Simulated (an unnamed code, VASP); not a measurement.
# HfO2: VASP beside the unnamed code

One calculation is typed for both programs; each brings its own data sets. How far apart do they land? The cell is taken from a series of runs on this material, whose earlier steps may have relaxed, scaled, displaced or heated it; both programs get it as it stands.

Calculated with the unnamed code; plane waves, with VASP 6.6.1 beside it; PBE.

**1. The structure**

The structure is tetragonal, space group P4_2/nmc (No. 137). The conventional cell has a = 3.558 Å, b = 3.558 Å, c = 5.172 Å, α = 90.00°, β = 90.00°, γ = 90.00°. Hf has 8 O at 2.05 to 2.37 Å nearest. Nearest to O lie 4 Hf at 2.05 to 2.37 Å. Farther neighbours and most contacts between anions are not listed.

**2. The unnamed code: dielectric response, PBE**

The unnamed code runs on its PAW soft_1 files.

The response to a field tests empty states and converges slowly with the mesh.

Input file input.yaml:

```yaml
crystal:
  lattice:
    - [3.55801933, 0.0, 0.0]
    - [0.0, 3.55801933, 0.0]
    - [0.0, 0.0, 5.17186121]
  atoms:
    - { symbol: Hf, position: [0.5, 0.5, 0.5] }
    - { symbol: Hf, position: [0.0, 0.0, 0.0] }
    - { symbol: O, position: [0.0, 0.5, 0.69720788] }
    - { symbol: O, position: [0.5, 0.0, 0.80279212] }
    - { symbol: O, position: [0.5, 0.0, 0.30279212] }
    - { symbol: O, position: [0.0, 0.5, 0.19720788] }
kpoints:
  mp_grid: { grid: [6, 6, 4] }
hamiltonian:
  xc: pbe
  pseudopotentials: { kind: paw, paw: { folder: soft_1 } }
scf:
  occupations: { method: fixed }
dielectric: {}
```

Run with:

```
> dft run input.yaml --threads 2 --pin off --max-ram 73728MiB --backend cuda --events-out ev --progress --plain --runs-dir out --devices 1 --max-vram 13GiB
```

Numbers of over 12 decimals in the logs are rounded to 6 here.

Output:

```text
GPUs: using 1 of 1 available (devices: 1).
Engine: dft, x86_64-unknown-linux-gnu
Pseudopotentials: kind: paw
Pseudopotential: Hf, paw, valence charge 26, recommended cutoff 420 eV (normal), soft_1/Hf.paw
Pseudopotential: O, paw, valence charge 6, recommended cutoff 420 eV (normal), soft_1/O.paw
Functional definition: PBE
  parameter kappa = 0.804
  parameter beta = 0.066725
  exchange = pbe_x(kappa = kappa, mu = beta*pi^2/3)
  correlation = pbe_c(beta = beta)
device memory: the entry about to start is reckoned to put 2.2 GiB on a device that reports 39.7 GiB free (of which the cap on the GPU budget leaves the run 13.0 GiB)
GPU FFT provider: cuFFT
GPU libraries: cuBLAS 13.8.2, cuFFT 12.4.0, cuSOLVER 12.3.4
Crystal: 6 atoms, lattice volume = 65.473 Å³
Basis set: ecut = 420 eV, 1277 PW (Γ), exchange–correlation on 48×48×72 points (8 copies of the dense FFT grid, shifted against one another)
Bands: 46, of which v1, the nominal top of the filled ones, is band 38 counted from 1 (37 counted from 0)
Symmetry: 16 space group operations
k-points: 56 of 144 (irreducible under 2 space group operations, time reversal used)
Non-local potential: Hf, projectors of the file, l = 0: 3, l = 1: 2, l = 2: 2, l = 3: 3
Non-local potential: O, projectors of the file, l = 0: 2, l = 1: 2, l = 2: 1
PAW form: soft (Blöchl's): semilocal exchange-correlation on the pseudo side does not see the compensation charge
PAW one-centre angular grid: Hf, 590 points (default); XC on 64 Gauss nodes
PAW one-centre angular grid: O, 110 points (default); XC on 64 Gauss nodes
Initial density: superposition of atomic densities (chi_scale 0.1, normalization cell, long waves kept (reshape's long-wave potential 0.00 eV rms))
Initial wavefunctions: pseudopotential atomic-orbital guess
GPU buffer pool allocated for 20736 grid points (all kernels)
GPU transforms: local potential and band sums: pruned to the plane-wave sphere, on 24×24×36
Functional: x = pbe(κ = 0.804, μ = 0.219515), c = pbe(β = 0.066725)
SCF iter   1: F=—  HF=-33725.821162 eV  |F-HF|=—  |Δ(HF+E_count)|=         —  Δρ=8.81e-2  dr2=3.90e0  ethr=3.10e-3  ⟨swp⟩=4.3  Hψ=7371  notcnv=0  defer=240
preconditioner: auto → Resta (q_TF=auto, 2.797 Å⁻¹)  ε∞=5.0  [insulator: Δε(μ)=3.930 eV  Ē_g=19.415 eV  n_scr=28 (ndim 8)  ℏωp=38.9 eV  f_vac=0.001  ε∞_Penn≈5.0]
SCF iter   2: F=—  HF=-33724.960135 eV  |F-HF|=—  |Δ(HF+E_count)|=   8.61e-1  Δρ=4.39e-2  dr2=1.07e0  ethr=3.10e-3  ⟨swp⟩=2.0  Hψ=5235  notcnv=0  defer=226
SCF iter   3: F=—  HF=-33724.744777 eV  |F-HF|=—  |Δ(HF+E_count)|=   2.15e-1  Δρ=2.14e-2  dr2=2.60e-1  ethr=1.41e-3  ⟨swp⟩=2.0  Hψ=4139  notcnv=0  defer=333
SCF iter   4: F=—  HF=-33724.630408 eV  |F-HF|=—  |Δ(HF+E_count)|=   1.14e-1  Δρ=7.70e-3  dr2=2.89e-2  ethr=3.42e-4  ⟨swp⟩=2.0  Hψ=4616  notcnv=0  defer=320
SCF iter   5: F=—  HF=-33724.648571 eV  |F-HF|=—  |Δ(HF+E_count)|=   1.82e-2  Δρ=3.10e-3  dr2=5.06e-3  ethr=3.81e-5  ⟨swp⟩=2.4  Hψ=4393  notcnv=0  defer=333
SCF iter   6: F=—  HF=-33724.649227 eV  |F-HF|=—  |Δ(HF+E_count)|=   6.56e-4  Δρ=8.25e-4  dr2=3.80e-4  ethr=6.66e-6  ⟨swp⟩=2.0  Hψ=4144  notcnv=0  defer=336
SCF iter   7: F=—  HF=-33724.649523 eV  |F-HF|=—  |Δ(HF+E_count)|=   2.96e-4  Δρ=4.98e-4  dr2=1.30e-4  ethr=5.00e-7  ⟨swp⟩=2.1  Hψ=4875  notcnv=0  defer=265
SCF iter   8: F=—  HF=-33724.649632 eV  |F-HF|=—  |Δ(HF+E_count)|=   1.08e-4  Δρ=7.66e-5  dr2=2.42e-6  ethr=1.70e-7  ⟨swp⟩=2.3  Hψ=4242  notcnv=0  defer=242
SCF iter   9: F=—  HF=-33724.649823 eV  |F-HF|=—  |Δ(HF+E_count)|=   1.91e-4  Δρ=1.20e-5  dr2=5.25e-8  ethr=3.18e-9  ⟨swp⟩=2.3  Hψ=4547  notcnv=0  defer=224
SCF iter  10: F=—  HF=-33724.649823 eV  |F-HF|=—  |Δ(HF+E_count)|=   1.79e-7  Δρ=1.73e-6  dr2=1.00e-9  ethr=6.91e-11  ⟨swp⟩=2.1  Hψ=4430  notcnv=0  defer=224
SCF iter  11: F=-33724.649823 eV  HF=-33724.649823 eV  |F-HF|=1.46e-11  |Δ(HF+E_count)|=   2.60e-9  Δρ=2.97e-7  dr2=4.12e-11  ethr=1.00e-12  ⟨swp⟩=11.8  Hψ=11691  notcnv=0
SCF 1 converged in 11 iterations: F = -33724.649823 eV  dr2 = 4.12e-11
  greatest PAW one-centre occupation: 0.999 electrons in one spin orbital (limit 2), on the Hf atom at site 1 (counted from 0), in its partial waves of l = 0
the response reads at least the filled bands of the reference SCF and the lowest empty band at each k-point, and that SCF's band table does not vouch for those bands. The notice of the band table in this run's record says why
device memory: the entry about to start is reckoned to put 0.1 GiB (of the 0.1 GiB reckoned in all, the device holds 0.1 GiB already) on a device that reports 40.2 GiB free (of which the cap on the GPU budget leaves the run 13.0 GiB)
device memory: the entry about to start is reckoned to put 1.2 GiB (of the 1.2 GiB reckoned in all, the device holds 0.1 GiB already) on a device that reports 40.2 GiB free (of which the cap on the GPU budget leaves the run 12.9 GiB)
DFPT response loops at Γ: preconditioner auto → none (the input reference at scf.mixing.eps_inf says where Resta's filter doesn't serve); β = 0.50; Broyden in place of MSR1
── the response to a field inside a basis, on 6×6×4 k-points: an SCF that follows is theirs, and a resumed run solves both again ──
device memory: the entry about to start is reckoned to put 0.2 GiB on a device that reports 27.9 GiB free (of which the cap on the GPU budget leaves the run 12.9 GiB)
GPU FFT provider: cuFFT
GPU libraries: cuBLAS 13.8.2, cuFFT 12.4.0, cuSOLVER 12.3.4
Bands: 39, of which v1, the nominal top of the filled ones, is band 38 counted from 1 (37 counted from 0)
k-points: 12 of 144
Initial density: handed on by an earlier stage of this run
Initial wavefunctions: pseudopotential atomic-orbital guess (no wavefunctions were taken with the density)
GPU buffer pool allocated for 20736 grid points (all kernels)
GPU transforms: band sums: pruned to the plane-wave sphere, on 24×24×36
Eigensolver: Dense (12 Hₖ)
SCF iter   1: F=—  HF=-33724.567764 eV  |F-HF|=—  |Δ(HF+E_count)|=         —  Δρ=4.45e-4  dr2=2.07e-5  ethr=1.00e-1
preconditioner: auto → Resta (q_TF=auto, 2.797 Å⁻¹)  ε∞=6.4  [insulator: Δε(μ)=5.107 eV  Ē_g=16.775 eV  n_scr=28 (ndim 8)  ℏωp=38.9 eV  f_vac=0.058  ε∞_Penn≈6.4]
SCF iter   2: F=—  HF=-33724.567769 eV  |F-HF|=—  |Δ(HF+E_count)|=   4.95e-6  Δρ=2.43e-4  dr2=1.13e-5  ethr=2.72e-8
SCF iter   3: F=—  HF=-33724.567773 eV  |F-HF|=—  |Δ(HF+E_count)|=   3.89e-6  Δρ=1.40e-4  dr2=2.81e-6  ethr=1.49e-8
SCF iter   4: F=—  HF=-33724.567776 eV  |F-HF|=—  |Δ(HF+E_count)|=   2.54e-6  Δρ=6.08e-5  dr2=5.46e-7  ethr=3.69e-9
SCF iter   5: F=-33724.567776 eV  HF=-33724.567776 eV  |F-HF|=3.07e-8  |Δ(HF+E_count)|=   5.80e-7  Δρ=1.44e-5  dr2=4.15e-8  ethr=7.18e-10
SCF 1 converged in 5 iterations: F = -33724.567776 eV  dr2 = 4.15e-8
device memory: the entry about to start is reckoned to put 0.1 GiB on a device that reports 27.1 GiB free (of which the cap on the GPU budget leaves the run 12.9 GiB)
device memory: the entry about to start is reckoned to put 1.0 GiB on a device that reports 27.1 GiB free (of which the cap on the GPU budget leaves the run 12.9 GiB)
DFPT response loops at Γ: mixed as the last ones told, above
SCF converged after 11 iterations
Free energy (F): -33724.649823 eV
Harris-Foulkes:  -33724.649823 eV  (|F-HF|=1.46e-11)
Internal energy: -33724.649823 eV  (E = F + TS)
E sigma→0 (E₀):  -33724.649823 eV
Fermi energy:    13.979830 eV
--- Per-component energies (eV) ---
  E_band       = 6.768760
  E_kinetic    = 1490.859461
  E_local      = -14062.796786  (includes V_loc(G=0)·N_el)
  E_nonlocal   = 338.409221
  E_hartree    = 6709.584516
  E_xc         = -820.908306
  E_vxc        = -877.209853  (∫ρ·V_xc dr)
  E_paw        = -16052.032024  (= ΣΔE_a)
  E_vpaw       = -301.665317  (= ΣTr[D̂ρ^β])
  E_aug_tail   = 0.003090  (compensation charges beyond the density's cutoff)
  E_ewald      = -11327.768996
  E_smearing   = -0.000000  (= −TS)
  E_closure    = -0.000000  (closes the sum)
  Σ components = -33724.649823   (vs F -33724.649823, Δ=0.00e0)
--- Band table (eV; the first three rows and the last of 56) ---
  k-point 0: bands = [... 34 lower, 13.3018, 13.8577, 13.9105, 13.9105, 18.7517, 18.7693, 20.0021, 20.2221, ... 4 higher]
  k-point 1: bands = [... 34 lower, 13.0650, 13.0650, 13.9457, 13.9457, 18.9493, 19.0761, 19.9679, 19.9983, ... 4 higher]
  k-point 2: bands = [... 34 lower, 13.3498, 13.3498, 13.9798, 13.9798, 19.4228, 19.4228, 19.7321, 19.7321, ... 4 higher]
  k-point 55: bands = [... 34 lower, 12.5525, 12.5525, 13.9665, 13.9665, 20.0080, 20.0080, 20.3288, 20.3288, ... 4 higher]
--- Dielectric response (ions clamped): 3 representative field directions + reference, inside a basis on a mesh of 144 k-points (Σ response iterations 18) ---
  ε∞ (high-frequency dielectric tensor):
        5.244704     0.000000     0.000000
        0.000000     5.244704     0.000000
        0.000000     0.000000     4.727847
  Born effective charges Z* (e; rows j = field, columns β = displacement):
    site 0:
         5.55268   -0.00000    0.00000
         0.00000    5.55268    0.00000
        -0.00000    0.00000    4.80707
    site 1:
         5.55268   -0.00000   -0.00000
         0.00000    5.55268    0.00000
         0.00000   -0.00000    4.80707
    site 2:
        -3.47578    0.00000    0.00000
        -0.00000   -2.07690    0.00000
         0.00000   -0.00000   -2.40354
    site 3:
        -3.47578    0.00000   -0.00000
        -0.00000   -2.07690    0.00000
        -0.00000    0.00000   -2.40354
    site 4:
        -2.07690    0.00000    0.00000
         0.00000   -3.47578   -0.00000
         0.00000   -0.00000   -2.40354
    site 5:
        -2.07690    0.00000   -0.00000
         0.00000   -3.47578    0.00000
        -0.00000    0.00000   -2.40354
  Z* charge neutrality: 2.311e-3 e pre-enforcement
  solved inside a basis spanned on kpoints, on 6×6×4 k-points, its susceptibility summed on 10×10×8: ε∞ is read to err by 1.5e-2, Z* by 2.8e-2 e (field_mesh: kpoints solves on kpoints); Z* is corrected for what the basis lacks
```

Wall time 27 s (1 × NVIDIA H100 80GB HBM3 (shared by up to 6 runs) with 2 threads of AMD EPYC 7R13 (Zen 3), shared host); peak memory 1.6 GiB.

(Part 1 of 2 ends here.)

[Lines on the potential files, build, host, timing and source positions are cut from VASP's logs without a mark.]

[Logs are printed without paths, hosts, clocks, repeated set-up lines and the standing remarks that a program may print on its own settings, such as how far it seeks lower states.]

[Hosts, paths, dates, database ids (printed as entryN), source tags and the programs' standing remarks are cut or masked in the printed files.]

[VASP runs that did not converge can be left out without a line of their own.]
